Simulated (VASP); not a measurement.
# Li26SeBr26 (a cell with a defect) in VASP: notebook

The runs below take Li26SeBr26 (a cell with a defect) through single point, with PBE0.

Everything below comes from runs of VASP 6.6.1. Logs are shortened: lines on timing, memory, paths and dates and some standing lists are left out, and cuts for length are marked.

## Step 1: The cell of the first run

The cell holds a defect, 53 atoms: a = 11.686 Å, b = 11.686 Å, c = 11.686 Å, α = 60.00°, β = 60.00°, γ = 60.00°.

## Step 2: Single point, PBE0, collinear spin, zero start

POSCAR

```
Li26SeBr26
1.0
    0.0000000000      8.2633206700      8.2633206700
    8.2633206700      0.0000000000      8.2633206700
    8.2633206700      8.2633206700      0.0000000000
Li Br Se
26 26 1
Direct
   -0.0049686305     -0.0043162882      0.0044360775
    0.0010102311      0.0016648186      0.3310124051
    0.0010085587      0.0016663403      0.6659013616
   -0.0057194152      0.3344570199      0.0051862825
   -0.0060724390      0.3398888094      0.3328861120
   -0.0057181938      0.3344567983      0.6656637185
   -0.0067364970      0.6689981466      0.0062014335
   -0.0067334161      0.6689963105      0.3311243001
    0.0017940913      0.6660188877      0.6658874667
    0.3338029756     -0.0050663705      0.0051863240
    0.3392351494     -0.0054191483      0.3328860467
    0.3338020681     -0.0050641861      0.6656649019
    0.3335804038      0.3342352134     -0.0023301386
    0.3335796511      0.3342347388      0.3341006410
    0.3186935093      0.3193454169      0.6807735143
    0.3335672802      0.6691082401     -0.0015435196
    0.3461143837      0.6622145856      0.3379087665
    0.3461154169      0.6622144464      0.6533480396
    0.6683443442     -0.0060843002      0.0062057844
    0.6683432800     -0.0060826813      0.3311228104
    0.6653638942      0.0024508323      0.6658871378
    0.6684533790      0.3342206527     -0.0015421946
    0.6615599738      0.3467724818      0.3379099093
    0.6615605227      0.3467730031      0.6533430067
    0.6665816044      0.6672337609      0.0055385998
    0.6665799848      0.6672338711      0.6602332933
    0.1675756335      0.1682294759      0.1649434099
    0.1675751022      0.1682299150      0.4988390556
    0.1622000044      0.1628531940      0.8372675966
    0.1661116310      0.5001767672      0.1666496005
    0.1714056334      0.4992701777      0.5008509461
    0.1714066737      0.4992702164      0.8280595931
    0.1661714542      0.8313814328      0.1687398092
    0.1633864411      0.8380769242      0.4990622781
    0.1661712877      0.8313814830      0.8332954914
    0.4995237502      0.1667637805      0.1666499862
    0.4986156773      0.1720616902      0.5008506800
    0.4986164143      0.1720620618      0.8280584532
    0.5004044938      0.5010590313      0.1620447670
    0.5004049900      0.5010594524      0.8360772399
    0.4955604102      0.8406572166      0.1594635006
    0.4955593136      0.8406588688      0.5039075597
    0.5006278721      0.8351774040      0.8318917351
    0.8307266990      0.1668258376      0.1687400379
    0.8374219600      0.1640425532      0.4990615974
    0.8307271832      0.1668254851      0.8332954524
    0.8400039600      0.4962146722      0.1594633407
    0.8400043595      0.4962145607      0.5039063374
    0.8345229929      0.5012818320      0.8318918331
    0.8378396044      0.8384920713      0.1616285820
    0.8328163720      0.8334711902      0.4999443702
    0.8328165636      0.8334711944      0.8333566932
    0.5042833868      0.5049394643      0.4951806434
```

INCAR.step1

```
PREC = Accurate
ENCUT = 520
EDIFF = 1E-5
ISMEAR = -1
SIGMA = 0.01
LREAL = Auto
LASPH = True
NELM = 150
ALGO = Normal
ISIF = 2
LWAVE = True
LCHARG = False
ISPIN = 2
MAGMOM = 0 0 0 0 0 0 0 0 0 0 0 0 0 0 0 0 0 0 0 0 0 0 0 0 0 0 0 0 0 0 0 0 0 0 0 0 0 0 0 0 0 0 0 0 0 0 0 0 0 0 0 0 0
LORBIT = 11
NUPDOWN = 0.0
NBANDS = 169
GGA = PE
NELECT = 268.0
LUSENCCL = False
```

INCAR.step2

```
PREC = Accurate
ENCUT = 520
EDIFF = 1E-6
ISMEAR = -1
SIGMA = 0.01
LREAL = Auto
LASPH = True
NELM = 150
ALGO = Normal
ISIF = 2
LWAVE = False
LCHARG = False
ISPIN = 2
MAGMOM = 0 0 0 0 0 0 0 0 0 0 0 0 0 0 0 0 0 0 0 0 0 0 0 0 0 0 0 0 0 0 0 0 0 0 0 0 0 0 0 0 0 0 0 0 0 0 0 0 0 0 0 0 0
LORBIT = 11
NUPDOWN = 0.0
GGA = PE
LHFCALC = True
AEXX = 0.25
PRECFOCK = Fast
NBANDS = 169
ISTART = 1
NELECT = 268.0
LUSENCCL = False
```

KPOINTS

```
Automatic mesh
0
Gamma
  1 1 1
```

Potentials or basis: VASP PAW PBE potentials, release 64 (Li_sv, Br, Se).

Run with:

```sh
$ cat potpaw_PBE.64/Li_sv/POTCAR potpaw_PBE.64/Br/POTCAR potpaw_PBE.64/Se/POTCAR > POTCAR
$ cp INCAR.step1 INCAR
$ mpirun -np 1 vasp_gam > vasp.out
$ cp INCAR.step2 INCAR
$ mpirun -np 1 vasp_gam > vasp.out
```

OUTCAR:

```text
PREC = Accurate
   ENCUT = 520
   EDIFF = 1E-6
   ISMEAR = -1
   LREAL = Auto
   LASPH = True
   NELM = 150
   ISIF = 2
   ISPIN = 2
   LORBIT = 11
   NUPDOWN = 0.0
   GGA = PE
   LHFCALC = True
   AEXX = 0.25
   PRECFOCK = Fast
   ISTART = 1
   NELECT = 268.0

 ion  position               nearest neighbor table
   1  0.995  0.996  0.004-  50 2.60
   2  0.001  0.002  0.331-
   3  0.001  0.002  0.666-
   4  0.994  0.334  0.005-  47 2.61
   5  0.994  0.340  0.333-
   6  0.994  0.334  0.666-  48 2.61
   7  0.993  0.669  0.006-  50 2.69
   8  0.993  0.669  0.331-  50 2.69
   9  0.002  0.666  0.666-
  10  0.334  0.995  0.005-  41 2.61
  11  0.339  0.995  0.333-
  12  0.334  0.995  0.666-  42 2.61
  13  0.334  0.334  0.998-
  14  0.334  0.334  0.334-
  15  0.319  0.319  0.681-  29 2.59
  16  0.334  0.669  0.998-
  17  0.346  0.662  0.338-  53 2.61
[... 17 lines left out ...]
  35  0.166  0.831  0.833-
  36  0.500  0.167  0.167-
  37  0.499  0.172  0.501-
  38  0.499  0.172  0.828-
  39  0.500  0.501  0.162-
  40  0.500  0.501  0.836-
  41  0.496  0.841  0.159-  10 2.61
  42  0.496  0.841  0.504-  12 2.61
  43  0.501  0.835  0.832-
  44  0.831  0.167  0.169-
  45  0.837  0.164  0.499-
  46  0.831  0.167  0.833-
  47  0.840  0.496  0.159-   4 2.61
  48  0.840  0.496  0.504-   6 2.61
  49  0.835  0.501  0.832-
  50  0.838  0.838  0.162-   1 2.60  19 2.69  20 2.69   7 2.69   8 2.69
  51  0.833  0.833  0.500-
  52  0.833  0.833  0.833-
  53  0.504  0.505  0.495-  23 2.61  24 2.61  17 2.61  18 2.61

  LATTYP: Found a face centered cubic cell.
 ALAT       =    16.5266413400

  Lattice vectors:

 A1 = (   0.0000000000,   8.2633206700,   8.2633206700)
 A2 = (   8.2633206700,   0.0000000000,   8.2633206700)
 A3 = (   8.2633206700,   8.2633206700,   0.0000000000)

Analysis of symmetry for initial positions (statically):
=====================================================================
 Subroutine PRICEL returns:
 Original cell was already a primitive cell.

 Routine SETGRP: Setting up the symmetry group for a
 face centered cubic supercell.

 Subroutine GETGRP returns: Found  8 space group operations
 (whereof  1 operations were pure point group operations)
 out of a pool of 48 trial point group operations.

The static configuration has the point symmetry C_1 .
 The point group associated with its full space group is C_4v.

Analysis of symmetry for dynamics (positions and initial velocities):
=====================================================================
 Subroutine PRICEL returns:
 Original cell was already a primitive cell.

 Routine SETGRP: Setting up the symmetry group for a
 face centered cubic supercell.

 Subroutine GETGRP returns: Found  8 space group operations
 (whereof  1 operations were pure point group operations)
 out of a pool of 48 trial point group operations.

The dynamic configuration has the point symmetry C_1 .
 The point group associated with its full space group is C_4v.

Analysis of structural, dynamic, and magnetic symmetry:
=====================================================================
 Subroutine PRICEL returns:
 Original cell was already a primitive cell.

 Routine SETGRP: Setting up the symmetry group for a
 face centered cubic supercell.

 Subroutine GETGRP returns: Found  8 space group operations
[... 172 lines left out ...]
 SYSTEM =  unknown system
   PREC   = accura    normal or accurate (medium, high low for compatibility)
   ISTART =      1    job   : 0-new  1-cont  2-samecut
   ICHARG =      0    charge: 1-file 2-atom 10-const
   ISPIN  =      2    spin polarized calculation?
   LNONCOLLINEAR =      F non collinear calculations
   LSORBIT =      F    spin-orbit coupling
   LASPH  =      T    aspherical Exc in radial PAW
   ENCUT  =  520.0 eV  38.22 Ry    6.18 a.u.  21.73 21.73 21.73*2*pi/ulx,y,z
   NELM   =    150;   NELMIN=  2; NELMDL=  0     # of ELM steps
   EDIFF  = 0.1E-05   stopping-criterion for ELM
   LREAL  =      T    real-space projection
   EDIFFG = 0.1E-04   stopping-criterion for IOM
   NSW    =      0    number of steps for IOM
   IBRION =     -1    ionic relax: 0-MD 1-quasi-New 2-CG
   NFREE  =      0    steps in history (QN), initial steepest desc. (CG)
   ISIF   =      2    stress and relaxation
   ISYM   =      3    0-nonsym 1-usesym 2-fastsym
   POTIM  = 0.5000    time-step for ionic-motion
   TEBEG  =    0.0;   TEEND  =   0.0 temperature during run
   PSTRESS=    0.0 pullay stress
   NELECT =     268.0000    total number of electrons
   NUPDOWN=       0.0000    fix difference up-down
   EMIN   =  10.00;   EMAX   =-10.00  energy-range for DOS
   EFERMI =   0.00;   METHOD = LEGACY
   ISMEAR =    -1;   SIGMA  =   0.01  broadening in eV -4-tet -1-fermi 0-gaus
   EFERMI_NEDOS =   21; number of points for ismear=-14 and -15
   IALGO  =     38    algorithm
   IMIX   =      1    mixing-type and parameters
     AMIX     =   0.40;   BMIX     =  1.00
     AMIX_MAG =   1.60;   BMIX_MAG =  1.00
  volume/ion in A,a.u.               =      21.29       143.69
  Fermi-wavevector in a.u.,A,eV,Ry     =   1.013807  1.915817 13.984123  1.027804
  Thomas-Fermi vector in A             =   2.146997
   LORBIT       =     11    0 simple, 1 ext, 2 COOP (PROOUT), +10 PAW based schemes
   GGA     = PE    functional components
   LHFCALC =     T    Hartree Fock is set to
   PRECFOCK=fast      Normal, Fast or Accurate (Low or Medium for compatibility)
   ENCUT4O =  -1.0   cutoff for four orbital integrals eV
   NKREDX  =     1    reduce k-point grid by
   NKREDY  =     1    reduce k-point grid by
   NKREDZ  =     1    reduce k-point grid by
   AEXX    =    0.2500 exact exchange contribution
   HFSCREEN=    0.0000 screening length (either q_TF or 0.3 A-1)
   HFSCREENC=   0.0000 screening length for correlation (either q_TF or 0.3 A-1)
   ENCUTFOCK=  -1.0 apply spherical cutoff to Coloumb kernel
   IVDW    =     0    specifies the selected vdW correction
   LEPSILON=     F    determine dielectric tensor
   LRPA    =     F    only Hartree local field effects (RPA)
 spin polarized calculation
  energy-cutoff  :      520.00
  volume of cell :     1128.48
 maximum number of plane-waves:     15234
 NGX is ok and might be reduce to    90
  NGX = 48; NGY = 48; NGZ = 48

 number of electron     268.0000035 magnetization      -0.0000000

 number of electron     268.0000035 magnetization       0.0000000

 Free energy of the ion-electron system (eV)
  ---------------------------------------------------
  ext. energy  EPLUGINS =         0.00000000
  ---------------------------------------------------
  free energy    TOTEN  =      -210.08177389 eV

  energy without entropy =     -210.08177389  energy(sigma->0) =     -210.08177389

 E-fermi :   2.5503     XC(G=0):  -6.6326

 val. band max:        2.1525943480   @ k =   0.0000   0.0000   0.0000
 cond. band min:       5.7809010383   @ k =   0.0000   0.0000   0.0000
 fundamental gap:      3.6283066903
 Fermi energy:         2.5503449949

 spin component 1

 k-point     1 :       0.0000    0.0000    0.0000
  band No.  band energies     occupation
      1     -48.6941      1.00000
      2     -48.6940      1.00000
      3     -48.6938      1.00000
      4     -48.6938      1.00000
      5     -48.6620      1.00000
      6     -48.6619      1.00000
[... 138 lines left out ...]
    145       7.4843      0.00000
    146       7.5361      0.00000
 Fermi energy:         2.5503449949

 spin component 2

 k-point     1 :       0.0000    0.0000    0.0000
  band No.  band energies     occupation
      1     -48.6941      1.00000
      2     -48.6940      1.00000
      3     -48.6938      1.00000
      4     -48.6938      1.00000
      5     -48.6620      1.00000
      6     -48.6619      1.00000
[... 138 lines left out ...]
    145       7.4843      0.00000
    146       7.5361      0.00000
 [bands above 146 left out]

------------------------ aborting loop because EDIFF is reached ----------------------------------------

  FORCE on cell =-STRESS in cart. coord.  units (eV):
  Direction    XX          YY          ZZ          XY          YZ          ZX
  --------------------------------------------------------------------------------------
  -------------------------------------------------------------------------------------
  Total       12.3369640     12.3369640     13.5826283      0.0000000      0.0000000     -0.0000000
  in kB       17.5156019     17.5156019     19.2841537      0.0000000      0.0000000     -0.0000000
  external PRESSURE =      18.1051192 kB  Pullay stress =       0.0000000 kB

 VOLUME and BASIS-vectors are now :
 -----------------------------------------------------------------------------
  energy-cutoff  :      520.00
  volume of cell :     1128.48
      direct lattice vectors                 reciprocal lattice vectors
     0.000000000  8.263320670  8.263320670    -0.060508362  0.060508362  0.060508362
     8.263320670  0.000000000  8.263320670     0.060508362 -0.060508362  0.060508362
     8.263320670  8.263320670  0.000000000     0.060508362  0.060508362 -0.060508362

 POSITION                                       TOTAL-FORCE (eV/Angst)
 -----------------------------------------------------------------------------------
      8.26431      8.25892     16.44992        -0.000000      0.000000     -0.005821
      2.74902      2.74361      0.02210         0.075096      0.075096     -0.003096
      5.51633      5.51089      0.02210        -0.075096     -0.075096     -0.003096
      2.80658      8.25892     10.97978         0.115063      0.000000      0.114628
      5.55935     10.96389     11.02175         0.091165     -0.091165     -0.062421
      8.26432     13.71666     10.97979        -0.000000     -0.115063      0.114628
[... 45 lines left out ...]
     13.77353     13.76812     13.76907        -0.004433     -0.004433      0.019360
      8.26431      8.25889      8.33953        -0.000000      0.000000     -0.488613
 -----------------------------------------------------------------------------------
    total drift:                               -0.000082      0.000251     -0.008156

  FREE ENERGIE OF THE ION-ELECTRON SYSTEM (eV)
  ---------------------------------------------------
  free  energy   TOTEN  =      -210.0817738861 eV

  energy  without entropy=     -210.0817738861  energy(sigma->0) =     -210.08177389

 total charge

# of ion       s       p       d       tot
------------------------------------------
    1        2.004   0.035   0.000   2.040
    2        2.003   0.033   0.000   2.036
    3        2.003   0.033   0.000   2.036
    4        2.004   0.035   0.000   2.039
    5        2.003   0.033   0.000   2.035
    6        2.004   0.035   0.000   2.039
[... 45 lines left out ...]
   52        1.593   3.367   0.004   4.964
   53        1.429   2.524   0.002   3.955
--------------------------------------------------
tot         94.951  90.917   0.101 185.969

 magnetization (x)

# of ion       s       p       d       tot
------------------------------------------
    1       -0.000  -0.000   0.000  -0.000
    2        0.000   0.000   0.000   0.000
    3        0.000   0.000   0.000   0.000
    4        0.000   0.000   0.000   0.000
    5        0.000  -0.000   0.000  -0.000
    6        0.000   0.000   0.000   0.000
[... 45 lines left out ...]
   52        0.000   0.000  -0.000   0.000
   53       -0.000  -0.000   0.000  -0.000
--------------------------------------------------
tot          0.000  -0.000   0.000  -0.000
```

Run time: 11 min. Hardware: 1 × NVIDIA H100 80GB with 1 thread of AMD EPYC 7R13 (Zen 3), shared host; peak memory 2.1 GiB.

Results:

| Quantity | Value |
| --- | --- |
| Free energy | -210.0818 eV |
| Largest force | 0.873 eV/Å |
| Net moment | 0.00 μB per cell |
| Valence electrons inside the program's atomic spheres | Li 2.04; Br 4.96, 4.97 (each value once); Se 3.96 |

Forces in eV/Å, atoms in the order of the input:
```
Li   0.000  0.000 -0.006
Li   0.075  0.075 -0.003
Li  -0.075 -0.075 -0.003
Li   0.115  0.000  0.115
Li   0.091 -0.091 -0.062
Li   0.000 -0.115  0.115
Li  -0.100  0.000 -0.108
Li   0.000  0.100 -0.108
Li  -0.087  0.087  0.058
Li   0.000  0.115  0.115
Li  -0.091  0.091 -0.062
Li  -0.115  0.000  0.115
Li  -0.087 -0.087  0.058
Li   0.087  0.087  0.058
Li   0.000  0.000  0.873
Li  -0.075  0.075 -0.003
Li   0.000  0.661  0.003
Li  -0.661  0.000  0.003
Li   0.000 -0.100 -0.108
Li   0.100  0.000 -0.108
Li   0.087 -0.087  0.058
Li   0.075 -0.075 -0.003
Li   0.661  0.000  0.003
Li   0.000 -0.661  0.003
Li   0.091  0.091 -0.062
Li  -0.091 -0.091 -0.062
Br  -0.002 -0.002 -0.021
Br   0.002  0.002 -0.021
Br   0.000  0.000 -0.091
Br  -0.004  0.004  0.019
Br   0.000 -0.283 -0.239
Br   0.283  0.000 -0.239
Br   0.000 -0.083  0.006
Br   0.151 -0.151 -0.006
Br   0.083  0.000  0.006
Br   0.004 -0.004  0.019
Br  -0.283  0.000 -0.239
Br   0.000  0.283 -0.239
Br  -0.151 -0.151 -0.006
Br   0.151  0.151 -0.006
Br   0.000 -0.220  0.145
Br   0.220  0.000  0.145
Br   0.002 -0.002 -0.021
Br  -0.083  0.000  0.006
Br  -0.151  0.151 -0.006
Br   0.000  0.083  0.006
Br  -0.220  0.000  0.145
Br   0.000  0.220  0.145
Br  -0.002  0.002 -0.021
Br   0.000  0.000  0.085
Br   0.004  0.004  0.019
Br  -0.004 -0.004  0.019
Se   0.000  0.000 -0.489
```

Caveat: the k points lie up to 0.66 Å⁻¹ apart; the cell carries a net charge on a neutralising background, which shifts energy and pressure; the cell is charged against a uniform background, so pressure and absolute levels hang on convention; the cutoff is under 1.25 times the usual one of these potentials, so pressure, stress and relaxed cells hold a basis-set (Pulay) error; the PAW data sets were made with another functional, which shifts forces and pressure a little; the total moment is fixed, so each spin has its own Fermi level.

[end of part 1 of 2]
